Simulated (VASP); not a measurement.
A run of VASP 6.6.1 is set up as follows.

INCAR

```
PREC = Accurate ; ENCUT = 520
EDIFF = 1E-6 ; ISMEAR = 0
SIGMA = 0.02 ; LREAL = False
LASPH = True ; NELM = 100
ALGO = Fast ; ISIF = 2
LWAVE = False ; LCHARG = True
GGA = PE ; IVDW = 12
LELF = True ; LVHAR = True
NBANDS = 29
```

The input KPOINTS:

```
Automatic mesh
0
Gamma
  6 8 4
```

Contents of POSCAR:

```
HfTeSe4
1.0
    6.0071363601      0.0000000000     -0.0206455754
    0.0000000000      3.8206530899      0.0000000000
   -0.0613757187      0.0000000000      6.7699294939
Hf Te Se
1 1 4
Direct
    0.0000000000      0.5000000000      0.5000000000
    0.0000000000      0.0000000000      0.0000000000
    0.7392374139      0.0000000000      0.6561205941
    0.2672089144      0.5000000000      0.8195462354
    0.7327910856      0.5000000000      0.1804537646
    0.2607625861      0.0000000000      0.3438794059
```

Potentials or basis: VASP PAW PBE potentials, release 64 (Hf_pv, Te, Se).

The run is started by

```bash
$ cat potpaw_PBE.64/Hf_pv/POTCAR potpaw_PBE.64/Te/POTCAR potpaw_PBE.64/Se/POTCAR > POTCAR
$ mpirun -np 1 vasp_std > vasp.out
```

**Question.** What does it give for the pressure?

**Answer.** -0.2 GPa.

**Question.** Predict the largest force.

**Answer.** 0.036 eV/Å.

**Question.** Predict the dispersion energy per atom.

**Answer.** -0.380 eV.

Forces in eV/Å, atoms in the order of the input:
```
Hf   0.000  0.000  0.000
Te   0.000  0.000  0.000
Se   0.028  0.000 -0.022
Se  -0.010  0.000 -0.023
Se   0.010  0.000  0.023
Se  -0.028  0.000  0.022
```

The PBE+D3(BJ) single point behind this (6 atoms in its input) took 6 min on one MPI rank of Intel Xeon Platinum 8488C (Sapphire Rapids). The host was shared with other jobs.
